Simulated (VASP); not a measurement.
A run of VASP 6.6.1 is set up as follows.

File POSCAR:

```
BiClO
1.0
    3.8855100000      0.0000000000      0.0000000000
    0.0000000000      3.8855100000      0.0000000000
    0.0000000000      0.0000000000      7.3489000000
Bi Cl O
2 2 2
Direct
    0.0000000000      0.5000000000      0.6709600000
    0.5000000000      0.0000000000      0.3290400000
    0.5000000000      0.0000000000      0.8528000000
    0.0000000000      0.5000000000      0.1472000000
    0.5000000000      0.5000000000      0.5000000000
    0.0000000000      0.0000000000      0.5000000000
```

INCAR.step1

```
SYSTEM = BiClO
ALGO = Normal
EDIFF = 1E-5
ENCUT = 520
GGA = PE
ISIF = 2
ISMEAR = 0
KPAR = 4
LASPH = .TRUE.
LCHARG = .FALSE.
LREAL = .FALSE.
LWAVE = .TRUE.
NELM = 100
PREC = Accurate
SIGMA = 0.02
```

INCAR.step2

```
SYSTEM = BiClO
ALGO = Normal
EDIFF = 1E-6
ENCUT = 520
GGA = PE
HFSCREEN = 0.3
ISIF = 2
ISMEAR = 0
ISTART = 1
KPAR = 4
LASPH = .TRUE.
LCHARG = .FALSE.
LHFCALC = .TRUE.
LREAL = .FALSE.
LWAVE = .FALSE.
NELM = 100
PREC = Accurate
PRECFOCK = Fast
SIGMA = 0.02
```

KPOINTS

```
k-points
0
G
  4 4 2
  0 0 0
```

Contents of KPOINTS_OPT:

```
path GXMGZRAZ,XR,MA
10
line-mode
reciprocal
 0.0000000000  0.0000000000  0.0000000000  G
 0.0000000000  0.5000000000  0.0000000000  X

 0.0000000000  0.5000000000  0.0000000000  X
 0.5000000000  0.5000000000  0.0000000000  M

 0.5000000000  0.5000000000  0.0000000000  M
 0.0000000000  0.0000000000  0.0000000000  G

 0.0000000000  0.0000000000  0.0000000000  G
 0.0000000000  0.0000000000  0.5000000000  Z

 0.0000000000  0.0000000000  0.5000000000  Z
 0.0000000000  0.5000000000  0.5000000000  R

 0.0000000000  0.5000000000  0.5000000000  R
 0.5000000000  0.5000000000  0.5000000000  A

 0.5000000000  0.5000000000  0.5000000000  A
 0.0000000000  0.0000000000  0.5000000000  Z

 0.0000000000  0.5000000000  0.0000000000  X
 0.0000000000  0.5000000000  0.5000000000  R

 0.5000000000  0.5000000000  0.0000000000  M
 0.5000000000  0.5000000000  0.5000000000  A
```

Potentials or basis: VASP PAW PBE potentials, release 64 (Bi_d, Cl, O).

Command:

```sh
$ cat potpaw_PBE.64/Bi_d/POTCAR potpaw_PBE.64/Cl/POTCAR potpaw_PBE.64/O/POTCAR > POTCAR
$ cp INCAR.step1 INCAR
$ mpirun -np 4 vasp_std > vasp.out
$ cp INCAR.step2 INCAR
$ mpirun -np 4 vasp_std > vasp.out
```

Q: Predict the pressure.

A: 0.7 GPa.

Q: Predict the band gap along the path.

A: 3.40 eV, indirect (least direct gap 3.91 eV).

Forces in eV/Å, atoms in the order of the input:
```
Bi   0.000  0.000 -0.146
Bi   0.000  0.000  0.146
Cl   0.000  0.000 -0.073
Cl   0.000  0.000  0.073
O    0.000  0.000  0.000
O    0.000  0.000  0.000
```

Caveat: the k mesh is coarse (spacing up to 0.43 Å⁻¹), so the values aren't converged, least of all with exact exchange; the PAW data sets were made with another functional, which shifts forces and pressure a little; spin-orbit coupling is left out, which as a rule narrows the gap of such compounds by several tenths of an eV; the mesh misses the band edges, which the band path finds closer together.

The HSE03 band structure behind this (6 atoms in its input) needed 53 min (wall time) on 4 MPI ranks of Intel Xeon Platinum 8259CL (Skylake/Cascade Lake). The host was shared with other jobs.
